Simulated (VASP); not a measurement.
# GdCu in VASP: single point with r2SCAN

Aim: the single point of GdCu with r2SCAN.

Everything below comes from runs of VASP 6.6.1. Logs are shortened: lines on timing, memory, paths and dates and some standing lists are left out, and cuts for length are marked.

## 1. The cell of the first run

The typed cell holds 2 atoms: a = 3.502 Å, b = 3.502 Å, c = 3.502 Å, α = 90.00°, β = 90.00°, γ = 90.00°.

## 2. Single point, r2SCAN, collinear spin, ferromagnetic start

Input file POSCAR:

```
GdCu
1.0
    3.5020000000      0.0000000000      0.0000000000
    0.0000000000      3.5020000000      0.0000000000
    0.0000000000      0.0000000000      3.5020000000
Gd Cu
1 1
Direct
    0.5149934808      0.5227673263      0.5334287606
    0.0154078692      0.0234067537      0.0333258394
```

Input file INCAR.step1:

```
SYSTEM = GdCu
ALGO = Normal ; EDIFF = 1E-4
ENCUT = 520 ; GGA = PE
ISMEAR = -1 ; ISPIN = 2
LASPH = .True. ; LCHARG = .False.
LMAXMIX = 6 ; LREAL = .False.
LWAVE = .True. ; MAGMOM = 7 0
NBANDS = 26 ; NELM = 150
PREC = Accurate ; SIGMA = 0.05
```

Input file INCAR.step2:

```
SYSTEM = GdCu
ALGO = Normal ; EDIFF = 1E-7
ENCUT = 520 ; ISIF = 2
ISMEAR = -1 ; ISPIN = 2
ISTART = 1 ; LASPH = .True.
LCHARG = .False. ; LMAXMIX = 6
LMIXTAU = .True. ; LORBIT = 11
LREAL = .False. ; LWAVE = .False.
MAGMOM = 7 0 ; METAGGA = R2SCAN
NBANDS = 26 ; NELM = 150
PREC = Accurate ; SIGMA = 0.05
```

Input file KPOINTS:

```
k-points
0
Gamma
  6 6 6
  0 0 0
```

Potentials or basis: VASP PAW PBE potentials, release 64 (Gd, Cu).

Command:

```bash
$ cat potpaw_PBE.64/Gd/POTCAR potpaw_PBE.64/Cu/POTCAR > POTCAR
$ cp INCAR.step1 INCAR
$ mpirun -np 1 vasp_std > vasp.out
$ cp INCAR.step2 INCAR
$ mpirun -np 1 vasp_std > vasp.out
```

OUTCAR:

```text
SYSTEM = GdCu
   EDIFF = 1E-7
   ENCUT = 520
   ISIF = 2
   ISMEAR = -1
   ISPIN = 2
   ISTART = 1
   LASPH = .True.
   LORBIT = 11
   LREAL = .False.
   METAGGA = R2SCAN
   NELM = 150
   PREC = Accurate

 ion  position               nearest neighbor table
   1  0.515  0.523  0.533-   2 3.03   2 3.03   2 3.03   2 3.03   2 3.03   2 3.03   2 3.03   2 3.04

   2  0.015  0.023  0.033-   1 3.03   1 3.03   1 3.03   1 3.03   1 3.03   1 3.03   1 3.03   1 3.04

  LATTYP: Found a simple cubic cell.
 ALAT       =     3.5020000000

  Lattice vectors:

 A1 = (   3.5020000000,   0.0000000000,   0.0000000000)
 A2 = (   0.0000000000,   3.5020000000,   0.0000000000)
 A3 = (   0.0000000000,   0.0000000000,   3.5020000000)

Analysis of symmetry for initial positions (statically):
=====================================================================
 Subroutine PRICEL returns:
 Original cell was already a primitive cell.

 Routine SETGRP: Setting up the symmetry group for a
 simple cubic supercell.

 Subroutine GETGRP returns: Found  1 space group operations
 (whereof  1 operations were pure point group operations)
 out of a pool of 48 trial point group operations.

The static configuration has the point symmetry C_1 .

Analysis of symmetry for dynamics (positions and initial velocities):
=====================================================================
 Subroutine PRICEL returns:
 Original cell was already a primitive cell.

 Routine SETGRP: Setting up the symmetry group for a
 simple cubic supercell.

 Subroutine GETGRP returns: Found  1 space group operations
 (whereof  1 operations were pure point group operations)
 out of a pool of 48 trial point group operations.

The dynamic configuration has the point symmetry C_1 .

Analysis of structural, dynamic, and magnetic symmetry:
=====================================================================
 Subroutine PRICEL returns:
 Original cell was already a primitive cell.

 Routine SETGRP: Setting up the symmetry group for a
 simple cubic supercell.

 Subroutine GETGRP returns: Found  1 space group operations
 (whereof  1 operations were pure point group operations)
 out of a pool of 48 trial point group operations.

The overall configuration has the point symmetry C_1 .

 Subroutine INISYM returns: Found  1 space group operations
 (whereof  1 operations are pure point group operations),
 and found     1 'primitive' translations

----------------------------------------------------------------------------------------

                                     Primitive cell

  volume of cell :      42.9485

  direct lattice vectors                    reciprocal lattice vectors
     3.502000000  0.000000000  0.000000000     0.285551114  0.000000000  0.000000000
     0.000000000  3.502000000  0.000000000     0.000000000  0.285551114  0.000000000
     0.000000000  0.000000000  3.502000000     0.000000000  0.000000000  0.285551114

  length of vectors
     3.502000000  3.502000000  3.502000000     0.285551114  0.285551114  0.285551114

  position of ions in fractional coordinates (direct lattice)
     0.514993481  0.522767326  0.533428761
     0.015407869  0.023406754  0.033325839

  ion indices of the primitive-cell ions
   primitive index   ion index
                 1           1
                 2           2

----------------------------------------------------------------------------------------

 KPOINTS: k-points

Automatic generation of k-mesh.
 Grid dimensions read from file:
 generate k-points for:    6    6    6

 Generating k-lattice:

  Cartesian coordinates                     Fractional coordinates (reciprocal lattice)
     0.047591852  0.000000000  0.000000000     0.166666667  0.000000000  0.000000000
     0.000000000  0.047591852  0.000000000     0.000000000  0.166666667  0.000000000
     0.000000000  0.000000000  0.047591852     0.000000000  0.000000000  0.166666667

  Length of vectors
     0.047591852  0.047591852  0.047591852

  Shift w.r.t. Gamma in fractional coordinates (k-lattice)
     0.000000000  0.000000000  0.000000000

 Subroutine IBZKPT returns following result:
 ===========================================

 Found    112 irreducible k-points:

 Following reciprocal coordinates:
            Coordinates               Weight
  0.000000  0.000000  0.000000      1.000000
  0.166667  0.000000  0.000000      2.000000
  0.000000  0.166667  0.000000      2.000000
  0.000000  0.000000  0.166667      2.000000
  0.333333  0.000000  0.000000      2.000000
  0.000000  0.333333  0.000000      2.000000
[... 16 lines left out ...]
  0.000000 -0.333333  0.166667      2.000000
 -0.166667  0.000000  0.333333      2.000000
 [... further k-points ...]
   k-points           NKPTS =    112   k-points in BZ     NKDIM =    112   number of bands    NBANDS=     26
   number of dos      NEDOS =    301   number of ions     NIONS =      2
   total plane-waves  NPLWV =  21952
   dimension x,y,z NGX =    28 NGY =   28 NGZ =   28
   dimension x,y,z NGXF=    56 NGYF=   56 NGZF=   56
   ions per type =               1   1
   NGX,Y,Z   is equivalent  to a cutoff of  13.29, 13.29, 13.29 a.u.
   NGXF,Y,Z  is equivalent  to a cutoff of  26.58, 26.58, 26.58 a.u.
 SYSTEM =  GdCu
   PREC   = accura    normal or accurate (medium, high low for compatibility)
   ISTART =      1    job   : 0-new  1-cont  2-samecut
   ICHARG =      0    charge: 1-file 2-atom 10-const
   ISPIN  =      2    spin polarized calculation?
   LNONCOLLINEAR =      F non collinear calculations
   LSORBIT =      F    spin-orbit coupling
   LASPH  =      T    aspherical Exc in radial PAW
   ENCUT  =  520.0 eV  38.22 Ry    6.18 a.u.   6.51  6.51  6.51*2*pi/ulx,y,z
   NELM   =    150;   NELMIN=  2; NELMDL=  0     # of ELM steps
   EDIFF  = 0.1E-06   stopping-criterion for ELM
   LREAL  =      F    real-space projection
   EDIFFG = 0.1E-05   stopping-criterion for IOM
   NSW    =      0    number of steps for IOM
   IBRION =     -1    ionic relax: 0-MD 1-quasi-New 2-CG
   NFREE  =      0    steps in history (QN), initial steepest desc. (CG)
   ISIF   =      2    stress and relaxation
   ISYM   =      2    0-nonsym 1-usesym 2-fastsym
   POTIM  = 0.5000    time-step for ionic-motion
   TEBEG  =    0.0;   TEEND  =   0.0 temperature during run
   PSTRESS=    0.0 pullay stress
   NELECT =      29.0000    total number of electrons
   NUPDOWN=      -1.0000    fix difference up-down
   EMIN   =  10.00;   EMAX   =-10.00  energy-range for DOS
   EFERMI =   0.00;   METHOD = LEGACY
   ISMEAR =    -1;   SIGMA  =   0.05  broadening in eV -4-tet -1-fermi 0-gaus
   EFERMI_NEDOS =   21; number of points for ismear=-14 and -15
   IALGO  =     38    algorithm
   IMIX   =      4    mixing-type and parameters
     AMIX     =   0.40;   BMIX     =  1.00
     AMIX_MAG =   1.60;   BMIX_MAG =  1.00
  volume/ion in A,a.u.               =      21.47       144.92
  Fermi-wavevector in a.u.,A,eV,Ry     =   1.436232  2.714085 28.065597  2.062763
  Thomas-Fermi vector in A             =   2.555443
   LORBIT       =     11    0 simple, 1 ext, 2 COOP (PROOUT), +10 PAW based schemes
   METAGGA = R2SCAN    functional components
   LHFCALC =     F    Hartree Fock is set to
   AEXX    =    0.0000 exact exchange contribution
   IVDW    =     0    specifies the selected vdW correction
   LEPSILON=     F    determine dielectric tensor
   LRPA    =     F    only Hartree local field effects (RPA)
 spin polarized calculation
  energy-cutoff  :      520.00
  volume of cell :       42.95
 maximum number of plane-waves:      1189
 NGX is ok and might be reduce to    28
   NGX = 13   NGY = 13   NGZ = 13

 number of electron      29.0000000 magnetization       7.2100399

 Free energy of the ion-electron system (eV)
  ---------------------------------------------------
  ext. energy  EPLUGINS =         0.00000000
  ---------------------------------------------------
  free energy    TOTEN  =       -52.19641070 eV

  energy without entropy =      -52.18179526  energy(sigma->0) =      -52.18910298

 E-fermi :   4.4350     XC(G=0): -11.7729

 val. band max:        4.4114272299   @ k =   0.3333   0.1667   0.3333
 cond. band min:       4.5062045493   @ k =   0.1667   0.5000   0.5000
 fundamental gap:      0.0947773194
 Fermi energy:         4.4349787462

 spin component 1

 k-point     1 :       0.0000    0.0000    0.0000
  band No.  band energies     occupation
      1     -42.6982      1.00000
      2     -19.1546      1.00000
      3     -19.1546      1.00000
      4     -19.1546      1.00000
      5      -2.4441      1.00000
      6      -1.1426      1.00000
[... 18 lines left out ...]
     25      10.8588      0.00000
     26      16.2993      0.00000
[... 644 lines left out ...]
      4     -19.1093      1.00000
      5      -1.1964      1.00000
      6      -1.1854      1.00000
[... 18 lines left out ...]
     25      15.0121      0.00000
     26      15.4835      0.00000

 [... further k-points ...]

 spin component 2

 k-point     1 :       0.0000    0.0000    0.0000
  band No.  band energies     occupation
      1     -38.9341      1.00000
      2     -16.5289      1.00000
      3     -16.5289      1.00000
      4     -16.5287      1.00000
      5      -1.9822      1.00000
      6       0.7911      1.00000
[... 18 lines left out ...]
     25      11.5316      0.00000
     26      17.3063      0.00000
[... 644 lines left out ...]
      4     -16.4690      1.00000
      5       0.0931      1.00000
      6       1.0552      1.00000
[... 18 lines left out ...]
     25      15.6809      0.00000
     26      16.3077      0.00000

 [... further k-points ...]
[... 5 lines left out ...]
  --------------------------------------------------------------------------------------
  -------------------------------------------------------------------------------------
  Total       -0.1502219     -0.1437977     -0.1503892      0.0006061      0.0005295     -0.0004888
  in kB       -5.6039638     -5.3643112     -5.6102051      0.0226100      0.0197541     -0.0182341
  external PRESSURE =      -5.5261600 kB  Pullay stress =       0.0000000 kB

 VOLUME and BASIS-vectors are now :
 -----------------------------------------------------------------------------
  energy-cutoff  :      520.00
  volume of cell :       42.95
      direct lattice vectors                 reciprocal lattice vectors
     3.502000000  0.000000000  0.000000000     0.285551114  0.000000000  0.000000000
     0.000000000  3.502000000  0.000000000     0.000000000  0.285551114  0.000000000
     0.000000000  0.000000000  3.502000000     0.000000000  0.000000000  0.285551114

 POSITION                                       TOTAL-FORCE (eV/Angst)
 -----------------------------------------------------------------------------------
      1.80351      1.83073      1.86807        -0.000063      0.009983     -0.004649
      0.05396      0.08197      0.11671         0.000063     -0.009983      0.004649
 -----------------------------------------------------------------------------------
    total drift:                                0.004760     -0.005008      0.004828

  FREE ENERGIE OF THE ION-ELECTRON SYSTEM (eV)
  ---------------------------------------------------
  free  energy   TOTEN  =       -52.1964106984 eV

  energy  without entropy=      -52.1817952586  energy(sigma->0) =      -52.18910298

 total charge

# of ion       s       p       d       f       tot
--------------------------------------------------
    1        2.069   5.626   0.533   6.964  15.191
    2        0.556   0.304   9.133   0.000   9.993
--------------------------------------------------
tot          2.625   5.930   9.665   6.964  25.184

 magnetization (x)

# of ion       s       p       d       f       tot
--------------------------------------------------
    1       -0.000  -0.124   0.100   6.864   6.840
    2       -0.021   0.016  -0.017   0.000  -0.022
--------------------------------------------------
tot         -0.021  -0.108   0.083   6.864   6.818
```

Wall time 25 min (1 thread of Oxide Virtual Turin-like, shared host); peak memory 0.32 GiB.

What came out:

```yaml
Free_energy: -52.1964 eV
Pressure: -0.6 GPa
Largest_force: 0.011 eV/Å
Net_moment: 7.21 μB per cell
Site_moments: Gd +6.84; Cu -0.02 μB
Valence_electrons_inside_the_program's_atomic_spheres: Gd 15.19; Cu 9.99
```

Forces in eV/Å, atoms in the order of the input:
```
Gd   0.000  0.010 -0.005
Cu   0.000 -0.010  0.005
```

Levels at points of the mesh, in eV from the Fermi level:
Spin up:
| k point | band 16 | band 17 | band 18 | band 19 | band 20 | band 21 |
| --- | --- | --- | --- | --- | --- | --- |
| (0.00, 0.00, 0.00) | -2.93 | -2.93 | 0.22 | 0.22 | 4.83 | 4.83 |
| (0.50, 0.00, 0.00) | -2.94 | -2.81 | -2.10 | 0.09 | 1.55 | 1.55 |
| (0.00, 0.50, 0.00) | -2.94 | -2.81 | -2.10 | 0.09 | 1.55 | 1.55 |
| (0.00, 0.00, 0.50) | -2.94 | -2.81 | -2.10 | 0.09 | 1.55 | 1.55 |
| (0.50, 0.50, 0.00) | -2.66 | -2.21 | 0.71 | 0.75 | 0.75 | 3.28 |
| (0.00, 0.50, 0.50) | -2.66 | -2.21 | 0.71 | 0.75 | 0.75 | 3.28 |
| (0.50, 0.00, 0.50) | -2.66 | -2.21 | 0.71 | 0.75 | 0.75 | 3.28 |
| (0.50, 0.50, 0.50) | -2.64 | -2.09 | -2.09 | -2.09 | 1.80 | 6.47 |
Spin down:
| k point | band 9 | band 10 | band 11 | band 12 | band 13 | band 14 |
| --- | --- | --- | --- | --- | --- | --- |
| (0.00, 0.00, 0.00) | -2.96 | -2.96 | 1.05 | 1.05 | 1.48 | 1.48 |
| (0.50, 0.00, 0.00) | -2.91 | -2.72 | -2.01 | 1.11 | 1.45 | 1.50 |
| (0.00, 0.50, 0.00) | -2.91 | -2.72 | -2.01 | 1.11 | 1.45 | 1.50 |
| (0.00, 0.00, 0.50) | -2.91 | -2.72 | -2.01 | 1.11 | 1.45 | 1.50 |
| (0.50, 0.50, 0.00) | -2.66 | -2.10 | 0.75 | 0.75 | 1.51 | 1.51 |
| (0.00, 0.50, 0.50) | -2.66 | -2.10 | 0.75 | 0.75 | 1.51 | 1.51 |
| (0.50, 0.00, 0.50) | -2.66 | -2.10 | 0.75 | 0.75 | 1.51 | 1.51 |
| (0.50, 0.50, 0.50) | -2.65 | -1.57 | -1.57 | -1.57 | 0.37 | 1.53 |

Caveat: the PAW data sets were made with another functional, which shifts forces and pressure a little; spin-orbit coupling is left out, which moves the levels of the heavy elements; semilocal functionals describe open f shells poorly, which spoils levels, moments and volumes. The state reached can hang on the start; a lower one may exist.
